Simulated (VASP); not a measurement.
# LiPb (Pm-3m) in VASP: a series of runs

LiPb is run at these levels: PBEsol; tasks: relaxation of cell and atoms.

All numbers are computed with VASP 6.6.1; they aren't measurements. Logs are shortened: lines on timing, memory, paths and dates and some standing lists are left out, and cuts for length are marked.

## (1) The cell of the first run

The structure is cubic, space group Pm-3m (No. 221). Conventional cell: a = 3.513 Å, b = 3.513 Å, c = 3.513 Å, α = 90.00°, β = 90.00°, γ = 90.00°. Li (site symmetry m-3m) has 8 Pb at 3.04 Å and 6 Li at 3.51 Å within 4.0 Å. Within 4.0 Å of Pb (site symmetry m-3m) lie 8 Li at 3.04 Å and 6 Pb at 3.51 Å.

## (2) Relaxation of cell and atoms, PBEsol, target pressure 1 GPa, at which the enthalpy is minimised

INCAR

```
SYSTEM = LiPb
PREC = Accurate
ENCUT = 600
EDIFF = 1E-6
ISMEAR = -1
SIGMA = 0.1
LREAL = .False.
LASPH = .True.
NELM = 100
ALGO = Normal
ISIF = 3
LWAVE = .False.
LCHARG = .False.
GGA = PS
IBRION = 2
NSW = 100
EDIFFG = -0.002
PSTRESS = 10.0
```

KPOINTS

```
regular mesh
0
Gamma
  14 14 14
  0 0 0
```

POSCAR

```
LiPb
1.0
    3.5125661607      0.0000000000      0.0000000000
    0.0000000000      3.5125661607      0.0000000000
    0.0000000000      0.0000000000      3.5125661607
Li Pb
1 1
Direct
    0.5000000000      0.5000000000      0.5000000000
    0.0000000000      0.0000000000      0.0000000000
```

Potentials or basis: VASP PAW PBE potentials, release 64 (Li_sv, Pb_d).

Launch:

```console
$ cat potpaw_PBE.64/Li_sv/POTCAR potpaw_PBE.64/Pb_d/POTCAR > POTCAR
$ mpirun -np 1 vasp_std > vasp.out
```

OUTCAR:

```text
SYSTEM = LiPb
   PREC = Accurate
   ENCUT = 600
   EDIFF = 1E-6
   ISMEAR = -1
   LREAL = .False.
   LASPH = .True.
   NELM = 100
   ISIF = 3
   GGA = PS
   IBRION = 2
   NSW = 100
   EDIFFG = -0.002
   PSTRESS = 10.0

 ion  position               nearest neighbor table
   1  0.500  0.500  0.500-   2 3.04   2 3.04   2 3.04   2 3.04   2 3.04   2 3.04   2 3.04   2 3.04

   2  0.000  0.000  0.000-   1 3.04   1 3.04   1 3.04   1 3.04   1 3.04   1 3.04   1 3.04   1 3.04

  LATTYP: Found a simple cubic cell.
 ALAT       =     3.5125661607

  Lattice vectors:

 A1 = (   3.5125661607,   0.0000000000,   0.0000000000)
 A2 = (   0.0000000000,   3.5125661607,   0.0000000000)
 A3 = (   0.0000000000,   0.0000000000,   3.5125661607)

Analysis of symmetry for initial positions (statically):
=====================================================================
 Subroutine PRICEL returns:
 Original cell was already a primitive cell.

 Routine SETGRP: Setting up the symmetry group for a
 simple cubic supercell.

 Subroutine GETGRP returns: Found 48 space group operations
 (whereof 48 operations were pure point group operations)
 out of a pool of 48 trial point group operations.

The static configuration has the point symmetry O_h .

Analysis of symmetry for dynamics (positions and initial velocities):
=====================================================================
 Subroutine PRICEL returns:
 Original cell was already a primitive cell.

 Routine SETGRP: Setting up the symmetry group for a
 simple cubic supercell.

 Subroutine GETGRP returns: Found 48 space group operations
 (whereof 48 operations were pure point group operations)
 out of a pool of 48 trial point group operations.

The dynamic configuration has the point symmetry O_h .

 Subroutine INISYM returns: Found 48 space group operations
 (whereof 48 operations are pure point group operations),
 and found     1 'primitive' translations

----------------------------------------------------------------------------------------

                                     Primitive cell

  volume of cell :      43.3385

  direct lattice vectors                    reciprocal lattice vectors
     3.512566161  0.000000000  0.000000000     0.284692146  0.000000000  0.000000000
     0.000000000  3.512566161  0.000000000     0.000000000  0.284692146  0.000000000
     0.000000000  0.000000000  3.512566161     0.000000000  0.000000000  0.284692146

  length of vectors
     3.512566161  3.512566161  3.512566161     0.284692146  0.284692146  0.284692146

  position of ions in fractional coordinates (direct lattice)
     0.500000000  0.500000000  0.500000000
     0.000000000  0.000000000  0.000000000

  ion indices of the primitive-cell ions
   primitive index   ion index
                 1           1
                 2           2

----------------------------------------------------------------------------------------

 KPOINTS: regular mesh

Automatic generation of k-mesh.
 Grid dimensions read from file:
 generate k-points for:   14   14   14

 Generating k-lattice:

  Cartesian coordinates                     Fractional coordinates (reciprocal lattice)
     0.020335153  0.000000000  0.000000000     0.071428571  0.000000000  0.000000000
     0.000000000  0.020335153  0.000000000     0.000000000  0.071428571  0.000000000
     0.000000000  0.000000000  0.020335153     0.000000000  0.000000000  0.071428571

  Length of vectors
     0.020335153  0.020335153  0.020335153

  Shift w.r.t. Gamma in fractional coordinates (k-lattice)
     0.000000000  0.000000000  0.000000000

 Subroutine IBZKPT returns following result:
 ===========================================

 Found    120 irreducible k-points:

 Following reciprocal coordinates:
            Coordinates               Weight
  0.000000  0.000000  0.000000      1.000000
  0.071429  0.000000  0.000000      6.000000
  0.142857  0.000000  0.000000      6.000000
  0.214286  0.000000  0.000000      6.000000
  0.285714  0.000000  0.000000      6.000000
  0.357143  0.000000  0.000000      6.000000
[... 16 lines left out ...]
  0.285714  0.214286  0.000000     24.000000
  0.357143  0.214286  0.000000     24.000000
 [... further k-points ...]
   k-points           NKPTS =    120   k-points in BZ     NKDIM =    120   number of bands    NBANDS=     12
   number of dos      NEDOS =    301   number of ions     NIONS =      2
   total plane-waves  NPLWV =  21952
   dimension x,y,z NGX =    28 NGY =   28 NGZ =   28
   dimension x,y,z NGXF=    56 NGYF=   56 NGZF=   56
   ions per type =               1   1
   NGX,Y,Z   is equivalent  to a cutoff of  13.25, 13.25, 13.25 a.u.
   NGXF,Y,Z  is equivalent  to a cutoff of  26.50, 26.50, 26.50 a.u.
 SYSTEM =  LiPb
   PREC   = accura    normal or accurate (medium, high low for compatibility)
   ISTART =      0    job   : 0-new  1-cont  2-samecut
   ICHARG =      2    charge: 1-file 2-atom 10-const
   ISPIN  =      1    spin polarized calculation?
   LNONCOLLINEAR =      F non collinear calculations
   LSORBIT =      F    spin-orbit coupling
   LASPH  =      T    aspherical Exc in radial PAW
   ENCUT  =  600.0 eV  44.10 Ry    6.64 a.u.   7.02  7.02  7.02*2*pi/ulx,y,z
   NELM   =    100;   NELMIN=  2; NELMDL= -5     # of ELM steps
   EDIFF  = 0.1E-05   stopping-criterion for ELM
   LREAL  =      F    real-space projection
   EDIFFG = -.2E-02   stopping-criterion for IOM
   NSW    =    100    number of steps for IOM
   IBRION =      2    ionic relax: 0-MD 1-quasi-New 2-CG
   NFREE  =      1    steps in history (QN), initial steepest desc. (CG)
   ISIF   =      3    stress and relaxation
   ISYM   =      2    0-nonsym 1-usesym 2-fastsym
   POTIM  = 0.5000    time-step for ionic-motion
   TEBEG  =    0.0;   TEEND  =   0.0 temperature during run
   PSTRESS=   10.0 pullay stress
   NELECT =      17.0000    total number of electrons
   NUPDOWN=      -1.0000    fix difference up-down
   EMIN   =  10.00;   EMAX   =-10.00  energy-range for DOS
   EFERMI =   0.00;   METHOD = LEGACY
   ISMEAR =    -1;   SIGMA  =   0.10  broadening in eV -4-tet -1-fermi 0-gaus
   EFERMI_NEDOS =   21; number of points for ismear=-14 and -15
   IALGO  =     38    algorithm
   IMIX   =      4    mixing-type and parameters
     AMIX     =   0.40;   BMIX     =  1.00
     AMIX_MAG =   1.60;   BMIX_MAG =  1.00
  volume/ion in A,a.u.               =      21.67       146.23
  Fermi-wavevector in a.u.,A,eV,Ry     =   1.198395  2.264638 19.540012  1.436150
  Thomas-Fermi vector in A             =   2.334285
   LORBIT       =      0    0 simple, 1 ext, 2 COOP (PROOUT), +10 PAW based schemes
   GGA     = PS    functional components
   LHFCALC =     F    Hartree Fock is set to
   AEXX    =    0.0000 exact exchange contribution
   IVDW    =     0    specifies the selected vdW correction
   LEPSILON=     F    determine dielectric tensor
   LRPA    =     F    only Hartree local field effects (RPA)
 conjugate gradient relaxation of ions
 non-spin polarized calculation
  energy-cutoff  :      600.00
  volume of cell :       43.34
 maximum number of plane-waves:      1472
   NGX = 15   NGY = 15   NGZ = 15

--------------------------------------- Ionic step        1  -------------------------------------------

 number of electron      17.0000015 magnetization

 Free energy of the ion-electron system (eV)
  ---------------------------------------------------
  ext. energy  EPLUGINS =         0.00000000
  ---------------------------------------------------
  free energy    TOTEN  =        -6.56993473 eV

  energy without entropy =       -6.54946007  energy(sigma->0) =       -6.55969740

------------------------ aborting loop because EDIFF is reached ----------------------------------------

  FORCE on cell =-STRESS in cart. coord.  units (eV):
  Direction    XX          YY          ZZ          XY          YZ          ZX
  --------------------------------------------------------------------------------------
  -------------------------------------------------------------------------------------
  Total       -0.0178108     -0.0178108     -0.0178108      0.0000000     -0.0000000      0.0000000
  in kB       -0.6584468     -0.6584468     -0.6584468      0.0000000     -0.0000000      0.0000000
  external PRESSURE =     -10.6584468 kB  Pullay stress =      10.0000000 kB
[... 97 lines left out ...]
  energy  without entropy=       -6.5467073545  energy(sigma->0) =       -6.55675387

  enthalpy is  TOTEN    =        -6.3035163569 eV   P V=        0.2632840355

[... ionic steps 4 to 8 ...]

--------------------------------------- Ionic step        9  -------------------------------------------

 number of electron      17.0000009 magnetization

------------------------ aborting loop because EDIFF is reached ----------------------------------------
[... 71 lines left out ...]
--------------------------------------- Ionic step       11  -------------------------------------------

 number of electron      17.0000009 magnetization

 Free energy of the ion-electron system (eV)
  ---------------------------------------------------
  ext. energy  EPLUGINS =         0.00000000
  ---------------------------------------------------
  free energy    TOTEN  =        -6.56656546 eV

  energy without entropy =       -6.54648505  energy(sigma->0) =       -6.55652525

 E-fermi :   5.8728     XC(G=0):  -9.7822

 val. band max:        5.8452870561   @ k =   0.2857   0.2143   0.0000
 cond. band min:       5.8894965508   @ k =   0.5000   0.3571   0.3571
 fundamental gap:      0.0442094947
 Fermi energy:         5.8727646696

 k-point     1 :       0.0000    0.0000    0.0000
  band No.  band energies     occupation
      1     -40.0930      2.00000
      2     -11.0018      2.00000
      3     -11.0018      2.00000
      4     -10.7125      2.00000
      5     -10.7125      2.00000
      6     -10.7125      2.00000
      7      -4.9001      2.00000
      8       8.2034      0.00000
      9       8.2034      0.00000
     10       8.2034      0.00000
     11      11.7863      0.00000
     12      12.4637      0.00000
[... 331 lines left out ...]
 k-point    24 :       0.3571    0.2143    0.0000
  band No.  band energies     occupation
      1     -40.0911      2.00000
      2     -10.9267      2.00000
      3     -10.8316      2.00000
      4     -10.7822      2.00000
      5     -10.7461      2.00000
      6     -10.7402      2.00000
      7      -3.2336      2.00000
      8       3.1359      2.00000
      9       6.2002      0.07295
     10      10.5079      0.00000
     11      11.1199      0.00000
     12      13.7447      0.00000

 [... further k-points ...]

------------------------ aborting loop because EDIFF is reached ----------------------------------------

  FORCE on cell =-STRESS in cart. coord.  units (eV):
  Direction    XX          YY          ZZ          XY          YZ          ZX
  --------------------------------------------------------------------------------------
  -------------------------------------------------------------------------------------
  Total        0.2638263      0.2638263      0.2638263      0.0000000      0.0000000      0.0000000
  in kB       10.0297268     10.0297268     10.0297268      0.0000000      0.0000000      0.0000000
  external PRESSURE =       0.0297268 kB  Pullay stress =      10.0000000 kB
[... 21 lines left out ...]
  energy  without entropy=       -6.5464850503  energy(sigma->0) =       -6.55652525

  enthalpy is  TOTEN    =        -6.3035211048 eV   P V=        0.2630443535

 reached required accuracy - stopping structural energy minimisation
```

It took 2.3 min on 1 thread of AMD EPYC 9R45 (Zen 5), shared host; peak memory 0.2 GiB.

What came out:

| Quantity | Value |
| --- | --- |
| Free energy | -6.5666 eV |
| Relaxed volume | 21.07 Å³/atom |
| Relaxed cell | a = 3.480 Å, b = 3.480 Å, c = 3.480 Å, α = 90.00°, β = 90.00°, γ = 90.00° |
| Space group after relaxing (to 0.05 Å) | Pm-3m (No. 221) |
| Energy change on relaxing (the enthalpy is what falls) | +1.7 meV/atom |
| Ionic steps | 11 |
| Pressure after relaxing | 1.0 GPa |

The path:
```csv
step,energy change (eV),largest force (eV/Å),pressure (GPa),volume (Å³)
1,0.0000,0.0000,-0.07,43.34
2,0.0018,0.0000,0.73,42.44
3,0.0031,0.0000,0.96,42.18
4,0.0034,0.0000,0.96,42.14
5,0.0040,0.0000,1.10,42.04
6,0.0036,0.0000,1.03,42.11
7,0.0034,0.0000,1.04,42.14
8,0.0029,0.0000,0.92,42.23
9,0.0032,0.0000,0.92,42.17
10,0.0033,0.0000,0.97,42.15
11,0.0034,0.0000,1.00,42.14
```

Final structure:
```
CELL_PARAMETERS angstrom
3.48000 0.00000 0.00000
0.00000 3.48000 0.00000
0.00000 0.00000 3.48000
ATOMIC_POSITIONS crystal
Li 0.50000 0.50000 0.50000
Pb 0.00000 0.00000 0.00000
```

Levels at points of the mesh, in eV from the Fermi level:
| k point | band 6 | band 7 | band 8 | band 9 | band 10 | band 11 | band 12 |
| --- | --- | --- | --- | --- | --- | --- | --- |
| (0.00, 0.00, 0.00) | -16.59 | -10.77 | 2.33 | 2.33 | 2.33 | 5.91 | 6.59 |
| (0.50, 0.00, 0.00) | -16.58 | -9.14 | -4.16 | 4.81 | 4.81 | 6.26 | 7.49 |
| (0.50, 0.50, 0.00) | -16.44 | -7.30 | -2.93 | -2.93 | 2.35 | 6.82 | 8.56 |
| (0.50, 0.50, 0.50) | -16.44 | -5.60 | -0.65 | -0.65 | -0.65 | 2.52 | 2.52 |

Caveat: the cutoff is under 1.25 times the usual one of these potentials, so pressure, stress and relaxed cells hold a basis-set (Pulay) error; the cell is relaxed towards a set pressure, so the enthalpy falls and the energy may rise; the PAW data sets were made with another functional, which shifts forces and pressure a little; spin-orbit coupling is left out, which moves the levels of the heavy elements.

(Part 1 of 2 ends here.)
